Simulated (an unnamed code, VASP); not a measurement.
## Cross-check of ZrSe2 between VASP and the unnamed code

Wanted: the spread between two codes on one cell, functional and k mesh. The cell is taken from a series of runs on this material, whose earlier steps may have relaxed, scaled, displaced or heated it; both programs get it as it stands.

Program: the unnamed code. Level of theory: plane waves, with VASP 6.6.1 beside it; PBE with D3(BJ). Results are calculated unless marked as measured.

## Step 1: Starting point

The structure is trigonal, space group P-3m1 (No. 164). The conventional cell has a = 3.736 Å, b = 3.736 Å, c = 6.036 Å, α = 90.00°, β = 90.00°, γ = 120.00°. Nearest to Zr lie 6 Se at 2.68 Å. Nearest to Se lie 3 Zr at 2.68 Å. Farther neighbours and most contacts between anions are not listed.

## Step 2: unnamed code: relaxation of cell and atoms, PBE with D3(BJ)

The unnamed code runs on its default PAW (the set named soft_2) files.

The relaxed volume is the usual yardstick between codes: in a stiff, nearly cubic crystal its relative difference is about their pressure difference at one cell divided by the bulk modulus.

The input, input.yaml:

```yaml
crystal:
  lattice:
    - [3.7360007124, 0.0, 0.0]
    - [-1.8680003562, 3.2354715255, 0.0]
    - [0.0, 0.0, 6.0363816271]
  atoms:
    - { symbol: Zr, position: [0.0, 0.0, 0.0] }
    - { symbol: Se, position: [0.6666666667, 0.3333333333, 0.7352115942] }
    - { symbol: Se, position: [0.3333333333, 0.6666666667, 0.2647884058] }
kpoints:
  mp_grid: { grid: [15, 15, 8] }
hamiltonian:
  xc: pbe
  dispersion: d3bj
scf:
  occupations: { method: gaussian, width: 0.1 }
output:
  forces: true
  stress: true
  eigenvalues: true
  write_density: true
  write_potential: true
  elf: true
  volumetric_format: npy
relax:
  adjacent_minimum: "off"
  f_tol: 0.005
  max_steps: 80
  cell: { stress_tol: 0.05 }
```

On the command line:

```console
dft run input.yaml --threads 8 --pin off --max-ram 14336MiB --backend cpu --events-out ev --progress --plain --runs-dir out
```

Numbers of over 12 decimals in the logs are rounded to 6 here.

Log:

```text
Engine: dft, aarch64-unknown-linux-gnu
Pseudopotentials: kind: paw
Pseudopotential: Zr, paw, valence charge 12, recommended cutoff 420 eV (normal), Zr.paw
Pseudopotential: Se, paw, valence charge 16, recommended cutoff 420 eV (normal), Se.paw
Functional definition: PBE
  parameter kappa = 0.804
  parameter beta = 0.066725
  exchange = pbe_x(kappa = kappa, mu = beta*pi^2/3)
  correlation = pbe_c(beta = beta)
Crystal: 3 atoms, lattice volume = 72.966 Å³
Basis set: ecut = 420 eV, 1413 PW (Γ), exchange–correlation on 50×50×90 points (8 copies of the dense FFT grid, shifted against one another)
Bands: 27, of which v1, the nominal top of the filled ones, is band 22 counted from 1 (21 counted from 0)
Symmetry: 12 space group operations
Space group: P-3m1 (ITA 164), of the structure as read, at distance tolerance 4.2e-5 Å
k-points: 192 of 1800
Non-local potential: Zr, projectors of the file, l = 0: 3, l = 1: 2, l = 2: 2, l = 3: 2
Non-local potential: Se, projectors of the file, l = 0: 2, l = 1: 2, l = 2: 3, l = 3: 1
PAW form: soft (Blöchl's): semilocal exchange-correlation on the pseudo side does not see the compensation charge
PAW one-centre angular grid: Zr, 590 points (default); XC on 64 Gauss nodes
PAW one-centre angular grid: Se, 590 points (default); XC on 64 Gauss nodes
Initial density: superposition of atomic densities (neutral atoms: chi_scale 0, normalization atom), corrected by the library's trained network
Initial wavefunctions: pseudopotential atomic-orbital guess
Functional: x = pbe(κ = 0.804, μ = 0.219515), c = pbe(β = 0.066725)
SCF iter   1: F=—  HF=-15127.218894 eV  |F-HF|=—  |Δ(HF+E_count)|=         —  Δρ=1.23e-3  dr2=1.63e-3  ethr=1.77e-3  ⟨swp⟩=5.2  Hψ=20279  notcnv=0
preconditioner: auto → Kerker (q_TF=auto, 2.508 Å⁻¹)  [metal: Δε(μ)=0.059 eV  Ē_g=8.006 eV  σ=0.100 eV  W_gap=0.31  n_scr=22 (ndim 8)  ℏωp=17.4 eV  f_vac=0.031  D(μ)=0.12/eV (n_scr^D=0)]
SCF iter   2: F=—  HF=-15127.218902 eV  |F-HF|=—  |Δ(HF+E_count)|=   8.50e-6  Δρ=6.87e-4  dr2=3.26e-4  ethr=3.71e-6  ⟨swp⟩=2.0  Hψ=8783  notcnv=0
SCF iter   3: F=—  HF=-15127.219039 eV  |F-HF|=—  |Δ(HF+E_count)|=   1.37e-4  Δρ=2.15e-4  dr2=7.02e-5  ethr=7.40e-7  ⟨swp⟩=2.6  Hψ=9074  notcnv=0
SCF iter   4: F=—  HF=-15127.219041 eV  |F-HF|=—  |Δ(HF+E_count)|=   2.05e-6  Δρ=9.23e-5  dr2=1.62e-5  ethr=1.60e-7  ⟨swp⟩=3.0  Hψ=9510  notcnv=0
SCF iter   5: F=—  HF=-15127.219042 eV  |F-HF|=—  |Δ(HF+E_count)|=   9.08e-7  Δρ=3.51e-5  dr2=2.97e-6  ethr=3.69e-8  ⟨swp⟩=2.0  Hψ=6175  notcnv=0
SCF iter   6: F=—  HF=-15127.219043 eV  |F-HF|=—  |Δ(HF+E_count)|=   3.81e-7  Δρ=1.18e-5  dr2=2.49e-7  ethr=6.74e-9  ⟨swp⟩=2.0  Hψ=6187  notcnv=0
SCF iter   7: F=-15127.219043 eV  HF=-15127.219043 eV  |F-HF|=4.13e-9  |Δ(HF+E_count)|=   8.41e-8  Δρ=3.28e-6  dr2=1.65e-8  ethr=2.27e-10  ⟨swp⟩=10.4  Hψ=32386  notcnv=0
SCF 1 converged in 7 iterations: F = -15127.219043 eV  dr2 = 1.65e-8
  greatest PAW one-centre occupation: 1.000 electrons in one spin orbital (limit 2), on the Se atom at site 2 (counted from 0), in its partial waves of l = 2
relax step   1: F+E_penalty+E_count = -15127.21904269 eV  Δ(F+E_penalty+E_count) = +0.000e0 eV  max|allowed force component| = 7.808e-4 eV/Å  Δτ_max = 0.0000 Å  P = -0.023 GPa  Ω = 72.966 Å³  (7 SCF iters, dr2 threshold 1.00e-7 eV, accepted)
Initial density: handed on by an earlier stage of this run
Initial wavefunctions: pseudopotential atomic-orbital guess (no wavefunctions were taken with the density)
iter 1 solved again at ethr=6.20e-8 eV; its pass at ethr=3.10e-3 eV (dr2=2.73e-5 eV) is discarded
SCF iter   1: F=—  HF=-15127.219046 eV  |F-HF|=—  |Δ(HF+E_count)|=         —  Δρ=3.27e-6  dr2=1.81e-8  ethr=6.20e-8  ⟨swp⟩=3.2  Hψ=34276  notcnv=0
preconditioner: auto → Kerker (q_TF=auto, 2.508 Å⁻¹)  [metal: Δε(μ)=0.033 eV  Ē_g=7.993 eV  σ=0.100 eV  W_gap=0.18  n_scr=22 (ndim 8)  ℏωp=17.4 eV  f_vac=0.031  D(μ)=0.13/eV (n_scr^D=0)]
SCF iter   2: F=—  HF=-15127.219043 eV  |F-HF|=—  |Δ(HF+E_count)|=   3.21e-6  Δρ=2.50e-6  dr2=1.06e-8  ethr=4.12e-11  ⟨swp⟩=2.6  Hψ=7326  notcnv=0
SCF iter   3: F=—  HF=-15127.219043 eV  |F-HF|=—  |Δ(HF+E_count)|=   5.06e-9  Δρ=9.29e-7  dr2=1.85e-9  ethr=2.41e-11  ⟨swp⟩=2.0  Hψ=6480  notcnv=0
SCF iter   4: F=—  HF=-15127.219043 eV  |F-HF|=—  |Δ(HF+E_count)|=  1.46e-10  Δρ=5.90e-7  dr2=5.34e-10  ethr=4.20e-12  ⟨swp⟩=2.1  Hψ=9165  notcnv=0
SCF iter   5: F=—  HF=-15127.219043 eV  |F-HF|=—  |Δ(HF+E_count)|=  2.11e-10  Δρ=2.44e-7  dr2=6.01e-11  ethr=1.21e-12  ⟨swp⟩=2.0  Hψ=6363  notcnv=0
SCF iter   6: F=-15127.219043 eV  HF=-15127.219043 eV  |F-HF|=1.82e-12  |Δ(HF+E_count)|=  4.91e-11  Δρ=8.39e-8  dr2=7.49e-12  ethr=1.00e-12  ⟨swp⟩=5.9  Hψ=22683  notcnv=0
SCF 2 converged in 6 iterations: F = -15127.219043 eV  dr2 = 7.49e-12
relax step   2: F+E_penalty+E_count = -15127.21904270 eV  Δ(F+E_penalty+E_count) = -4.798e-9 eV  max|allowed force component| = 8.230e-4 eV/Å  Δτ_max = 0.0000 Å  P = -0.023 GPa  Ω = 72.966 Å³  stress off target by 2.42e-2 GPa  SCF on the basis re-selected at this cell (its energy is not comparable with the rows above)  (6 SCF iters)
basis re-selected at this cell: Δ(F+E_penalty+E_count) = -4.798e-9 eV, ΔP = -0.000 GPa vs the last step (what re-selecting the basis moved, of the pressure what is left beyond the Pulay correction that the steps carried, after the strain that the cell walked since its last selection, with what the two solves' SCF thresholds leave and, on support functions, any second-order correction that the steps lacked; it is no m [...]
SCF converged after 6 iterations
Free energy (F): -15127.219043 eV
Harris-Foulkes:  -15127.219043 eV  (|F-HF|=1.82e-12)
Internal energy: -15127.218400 eV  (E = F + TS)
E sigma→0 (E₀):  -15127.218721 eV
Entropy (-TS):   -0.000643 eV (-0.214 meV/atom)
Fermi energy:    9.746092 eV
--- Per-component energies (eV) ---
  E_band       = -861.240011
  E_kinetic    = 571.258305
  E_local      = -5593.217789  (includes V_loc(G=0)·N_el)
  E_nonlocal   = -1113.916944
  E_hartree    = 2652.179691
  E_xc         = -371.656442
  E_vxc        = -389.309360  (∫ρ·V_xc dr)
  E_paw        = -6775.340648  (= ΣΔE_a)
  E_vpaw       = 359.587535  (= ΣTr[D̂ρ^β])
  E_aug_tail   = -0.001160  (compensation charges beyond the density's cutoff)
  E_ewald      = -4495.306106
  E_disp       = -1.217306  (pairwise vdW)
  E_smearing   = -0.000643  (= −TS)
  E_closure    = -0.000000  (closes the sum)
  Σ components = -15127.219043   (vs F -15127.219043, Δ=0.00e0)
--- Forces (eV/Å), atoms counted from 1 ---
  atom   1  Zr     0.00000000     0.00000000     0.00000000
  atom   2  Se     0.00000000     0.00000000    -0.00082300
  atom   3  Se     0.00000000    -0.00000000     0.00082300
  max |Σ_I F_I| component: 5.26e-31 eV/Å
--- Stress (GPa, compression-positive) ---
       -0.023053       0.000000       0.000000
       -0.000000      -0.023053       0.000000
        0.000000       0.000000      -0.024181
  P = ⅓ Tr σ = -0.0234 GPa (-0.234 kbar)
--- Band table (eV; the first three rows and the last of 192) ---
  k-point 0: bands = [... 18 lower, 6.9958, 9.6444, 9.6444, 9.7470, 10.7006, 10.7006, 10.9822, 13.7142, ... 1 higher]
  k-point 1: bands = [... 18 lower, 7.0068, 9.3263, 9.6031, 9.6031, 10.6949, 10.6949, 11.1649, 13.7932, ... 1 higher]
  k-point 2: bands = [... 18 lower, 7.0344, 8.5143, 9.5062, 9.5062, 10.6808, 10.6808, 11.3688, 13.9886, ... 1 higher]
  k-point 191: bands = [... 18 lower, 6.2603, 6.9478, 7.5283, 7.5283, 11.5411, 11.6993, 11.6993, 14.6853, ... 1 higher]
--- Relaxed structure (1 steps of the walk, 1 accepted, 1 SCFs on fresh bases) ---
  F+E_penalty+E_count = -15127.21904270 eV   max|allowed force component| = 8.230e-4 eV/Å   (the final SCF, on the basis selected at the relaxed cell)
  cell:  # Å, volume = 72.9661 Å³
    - [3.736001, 0.0, 0.0]
    - [-1.868000, 3.235472, 0.0]
    - [0.0, 0.0, 6.0363816271]
  atoms:
    - { symbol: Zr, position: [0.0, 0.0, 0.0] }
    - { symbol: Se, position: [0.666667, 0.333333, 0.735212] }
    - { symbol: Se, position: [0.333333, 0.666667, 0.2647884058] }
```

Run time: 5.6 s. Hardware: 8 threads of Arm Neoverse V2, shared host; peak memory 0.67 GiB.

## Step 3: VASP: relaxation of cell and atoms, PBE with D3(BJ)

The same cell, functional, mesh and smearing now go to VASP, with its own data sets.

Lines of VASP's logs that name or quote its potential files are left out.

The input, INCAR:

```
SYSTEM = ZrSe2
PREC = Accurate
ENCUT = 500
EDIFF = 1E-07
NELM = 120
ISMEAR = 0
SIGMA = 0.1
LREAL = .FALSE.
ALGO = Normal
GGA = PE
IVDW = 12
NBANDS = 18
LASPH = .TRUE.
LORBIT = 11
LWAVE = .FALSE.
LCHARG = .FALSE.
ISIF = 3
IBRION = 2
NSW = 80
EDIFFG = -0.005
GGA_COMPAT = .FALSE.
NELMIN = 4
KPAR = 2
```

The input, POSCAR:

```
ZrSe2
1.0
    3.7360010000      0.0000000000      0.0000000000
   -1.8680000000      3.2354720000      0.0000000000
    0.0000000000      0.0000000000      6.0363820000
Zr Se
1 2
Direct
    0.0000000000      0.0000000000      0.0000000000
    0.6666666667      0.3333333333      0.7352115887
    0.3333333333      0.6666666667      0.2647884113
```

The input, KPOINTS:

```
Automatic mesh
0
Gamma
15 15 8
0 0 0
```

The projector-augmented-wave data sets are Zr_sv and Se (PBE family, release 64).

On the command line:

```console
mpirun -np 2 vasp_std
```

Log:

```text
[banner, memory and clock lines left out]
running    2 mpi-ranks, on    1 nodes
 distrk:  each k-point on    1 cores,    2 groups
 distr:  one band on    1 cores,    1 groups

 POSCAR found type information on POSCAR ZrSe
 POSCAR found :  2 types and       3 ions
 LDA part: xc-table for (Slater+PW92), standard interpolation
 POSCAR, INCAR and KPOINTS ok, starting setup
 FFT: planning ... GRIDC
 FFT: planning ... GRID_SOFT
 FFT: planning ... GRID
 WAVECAR not read
 entering main loop
       N       E                     dE             d eps       ncg     rms          rms(c)
DAV:   1     0.163480387088E+03    0.16348E+03   -0.11498E+04  6912   0.118E+03
DAV:   2    -0.116214712754E+02   -0.17510E+03   -0.17189E+03  9000   0.278E+02
DAV:   3    -0.208227087501E+02   -0.92012E+01   -0.91568E+01 11272   0.576E+01
DAV:   4    -0.210344547183E+02   -0.21175E+00   -0.21148E+00  9778   0.751E+00
DAV:   5    -0.210384120093E+02   -0.39573E-02   -0.39559E-02 10288   0.858E-01    0.134E+01
DAV:   6    -0.195923570236E+02    0.14461E+01   -0.55025E+00  7828   0.126E+01    0.545E+00
DAV:   7    -0.195294567006E+02    0.62900E-01   -0.46304E-01  8176   0.375E+00    0.274E+00
DAV:   8    -0.195275911769E+02    0.18655E-02   -0.99488E-02  9106   0.189E+00    0.519E-01
DAV:   9    -0.195284267777E+02   -0.83560E-03   -0.12291E-02  8000   0.790E-01    0.243E-01
DAV:  10    -0.195286943634E+02   -0.26759E-03   -0.11263E-03 10470   0.252E-01    0.104E-01
DAV:  11    -0.195286563329E+02    0.38030E-04   -0.85967E-05  8114   0.575E-02    0.256E-02
DAV:  12    -0.195286667548E+02   -0.10422E-04   -0.22012E-05  8230   0.323E-02    0.670E-03
DAV:  13    -0.195286671804E+02   -0.42556E-06   -0.12553E-06  9420   0.765E-03    0.444E-03
DAV:  14    -0.195286671620E+02    0.18380E-07   -0.79439E-07  7696   0.510E-03
   1 F= -.20745640E+02 E0= -.20745311E+02  d E =-.207456E+02
[...]
2 F= -.20745628E+02 E0= -.20745302E+02  d E =0.114466E-04
[...]
3 F= -.20745664E+02 E0= -.20745336E+02  d E =-.244377E-04
 curvature:  -0.23 expect dE=-0.762E-06 dE for cont linesearch -0.530E-07
 ZBRENT: interpolating
 opt :   0.4662  next Energy=   -20.745664 (dE=-0.245E-04)
 bond charge predicted
       N       E                     dE             d eps       ncg     rms          rms(c)
DAV:   1    -0.195298168216E+02   -0.50986E-04   -0.70200E-06  7806   0.215E-02    0.439E-03
DAV:   2    -0.195298167013E+02    0.12026E-06   -0.51765E-07  7694   0.623E-03    0.143E-03
DAV:   3    -0.195298166611E+02    0.40266E-07   -0.14681E-07  4750   0.234E-03    0.424E-04
DAV:   4    -0.195298166235E+02    0.37561E-07   -0.26275E-08  3644   0.116E-03
   4 F= -.20745664E+02 E0= -.20745337E+02  d E =-.245588E-04
 curvature:  -0.24 expect dE=-0.723E-06 dE for cont linesearch -0.404E-08
 trial: gam= 0.01462 g(F)=  0.228E-05 g(S)=  0.786E-06 ort = 0.140E-05 (trialstep = 0.893E+00)
 search vector abs. value=  0.313E-05
 reached required accuracy - stopping structural energy minimisation
```

Parts of OUTCAR (step 3):

```text
ion  position               nearest neighbor table
   1  0.000  0.000  0.000-   2 2.68   3 2.68   3 2.68   2 2.68   2 2.68   3 2.68
   2  0.667  0.333  0.735-   1 2.68   1 2.68   1 2.68
   3  0.333  0.667  0.265-   1 2.68   1 2.68   1 2.68

  LATTYP: Found a hexagonal cell.
 ALAT       =     3.7360010000
 C/A-ratio  =     1.6157335076

 Subroutine GETGRP returns: Found 12 space group operations
 (whereof 12 operations were pure point group operations)

The static configuration has the point symmetry D_3d.

 Found    192 irreducible k-points:

   k-points           NKPTS =    192   k-points in BZ     NKDIM =    192   number of bands    NBANDS=     18

   dimension x,y,z NGX =    28 NGY =   28 NGZ =   48
   dimension x,y,z NGXF=    56 NGYF=   56 NGZF=   96

   ENCUT  =  500.0 eV  36.75 Ry    6.06 a.u.   6.81  6.81 11.01*2*pi/ulx,y,z

   NELECT =      24.0000    total number of electrons

 k-points in reciprocal lattice and weights: Automatic mesh
   0.00000000  0.00000000  0.00000000       0.001
   0.06666667 -0.00000000  0.00000000       0.003
   0.13333333 -0.00000000  0.00000000       0.003
   0.20000000 -0.00000000  0.00000000       0.003
   0.26666667 -0.00000000  0.00000000       0.003
   0.33333333  0.00000000  0.00000000       0.003
   0.40000000 -0.00000000  0.00000000       0.003
   0.46666667 -0.00000000  0.00000000       0.003
   0.06666667  0.06666667  0.00000000       0.003
[...]
0.33333333  0.26666667  0.50000000       0.007
   0.33333333  0.33333333  0.50000000       0.001

 Edisp (eV)   -1.21590

 average (electrostatic) potential at core
       1 -79.5185       2 -52.8601       3 -52.8601

 E-fermi :   5.0067

 k-point     1 :       0.0000    0.0000    0.0000
  band No.  band energies     occupation
    ...
      8       2.2579      2.00000
      9       2.2579      2.00000
     10       4.9050      1.84948
     11       4.9050      1.84948
     12       5.0094      0.96906
     13       5.9591      0.00000
     14       5.9591      0.00000
     15       6.2401      0.00000
     16       8.9705      0.00000
     17       8.9705      0.00000
    ...

 k-point     2 :       0.0667   -0.0000    0.0000
  band No.  band energies     occupation
    ...
      8       2.1861      2.00000
      9       2.2811      2.00000
     10       4.4630      2.00000
     11       4.7049      1.99998
     12       4.9765      1.33061
     13       6.0120      0.00000
     14       6.1572      0.00000
     15       6.3348      0.00000
     16       8.8099      0.00000
     17       8.9698      0.00000
    ...

 k-point     3 :       0.1333   -0.0000    0.0000
  band No.  band energies     occupation
    ...
      8       2.0144      2.00000
      9       2.3424      2.00000
     10       3.6022      2.00000
     11       4.3361      2.00000
     12       4.8121      1.99407
     13       5.9232      0.00000
     14       6.5103      0.00000
     15       6.5787      0.00000
     16       8.7523      0.00000
     17       9.0041      0.00000
    ...

 Edisp (eV)   -1.21585

  Total      -0.00398    -0.00398    -0.00414    -0.00000     0.00000     0.00000
  in kB      -0.08742    -0.08742    -0.09077    -0.00000     0.00000     0.00000
  external pressure =       -0.09 kB  Pullay stress =        0.00 kB

  energy-cutoff  :      500.00
  volume of cell :       73.03
      direct lattice vectors                 reciprocal lattice vectors
     3.737054131  0.000000000  0.000000000     0.267590451  0.154493367 -0.000000000
    -1.868526565  3.236384038  0.000000000    -0.000000000  0.308986816  0.000000000
     0.000000000  0.000000000  6.038393454    -0.000000000 -0.000000000  0.165606963

 POSITION                                       TOTAL-FORCE (eV/Angst)
 -----------------------------------------------------------------------------------
      3.73705      0.00000      0.00000         0.000000      0.000000      0.000000
      1.86853      1.07879      4.43906        -0.000000      0.000000     -0.004863
      0.00000      2.15759      1.59934         0.000000     -0.000000      0.004863
 -----------------------------------------------------------------------------------
    total drift:                                0.000000      0.000000     -0.000000

  FREE ENERGIE OF THE ION-ELECTRON SYSTEM (eV)
  ---------------------------------------------------
  free  energy   TOTEN  =       -20.7456643012 eV

  energy  without entropy=      -20.7450090676  energy(sigma->0) =      -20.74533668

 reached required accuracy - stopping structural energy minimisation

 total charge
# of ion       s       p       d       tot
------------------------------------------
    1        2.169   6.009   1.483   9.661
    2        1.465   2.397   0.031   3.893
    3        1.465   2.397   0.031   3.893
--------------------------------------------------
tot          5.099  10.804   1.544  17.447

[... 3 further parts left out ...]
```

CONTCAR:

```
ZrSe2
   1.00000000000000
     3.7370541306844780    0.0000000001627476    0.0000000000000000
    -1.8685265650603520    3.2363840380355322    0.0000000000000000
     0.0000000000000000    0.0000000000000000    6.0383934535298476
  Zr              Se
     1     2
Direct
     1.0000000000000000    0.0000000000000000    0.0000000000000000
     0.6666666667000030    0.3333333332999970    0.7351386703940407
     0.3333333332999970    0.6666666667000030    0.2648613296059594
```

The run keeps the 12 symmetry operations of its start, so it cannot find a distortion of lower symmetry.

## Step 4: Side by side

Known differences besides the potentials themselves: the data sets hold 44 valence electrons in the unnamed code (on its default PAW (the set named soft_2) files) and 24 in VASP; the cutoff is 420 eV in the unnamed code and 500 eV in VASP; the unnamed code adds a Pulay correction to the stress that steers its cell, VASP none. Total energies have different zeros and are not compared.

The two programs side by side:

| quantity | unnamed code | VASP | difference |
| --- | --- | --- | --- |
| volume (Å³) | 72.97 | 73.03 | -0.09 % |
| edge a after relaxation, in the typed setting (Å) | 3.736 | 3.737 | -0.03 % |
| edge c after relaxation, in the typed setting (Å) | 6.036 | 6.038 | -0.03 % |

## Step 5: Results

| Item | Value |
| --- | --- |
| difference in volume (relaxation of cell and atoms, PBE with D3(BJ)) | -0.090 % |

The difference in volume is -0.090 % (relaxation of cell and atoms, PBE with D3(BJ)), within the 1.2 % picked in this series as the mark of a large difference, as far as the stopping tolerances let one tell. The data sets hold unlike numbers of valence electrons (44 in the unnamed code and 24 in VASP), so part of the differences may come from the potentials. 1 further pair of this series is not shown here. Such differences can come from data sets, numerical settings and the points named under the comparisons, not from the functional's error against experiment.

[Lines on the potential files, build, host, timing and source positions are cut from VASP's logs without a mark.]

[Logs are printed without paths, hosts, clocks, repeated set-up lines and the standing remarks that a program may print on its own settings, such as how far it seeks lower states.]

[Hosts, paths, dates, database ids (printed as entryN), source tags and the programs' standing remarks are cut or masked in the printed files.]

[VASP runs that did not converge can be left out without a line of their own.]
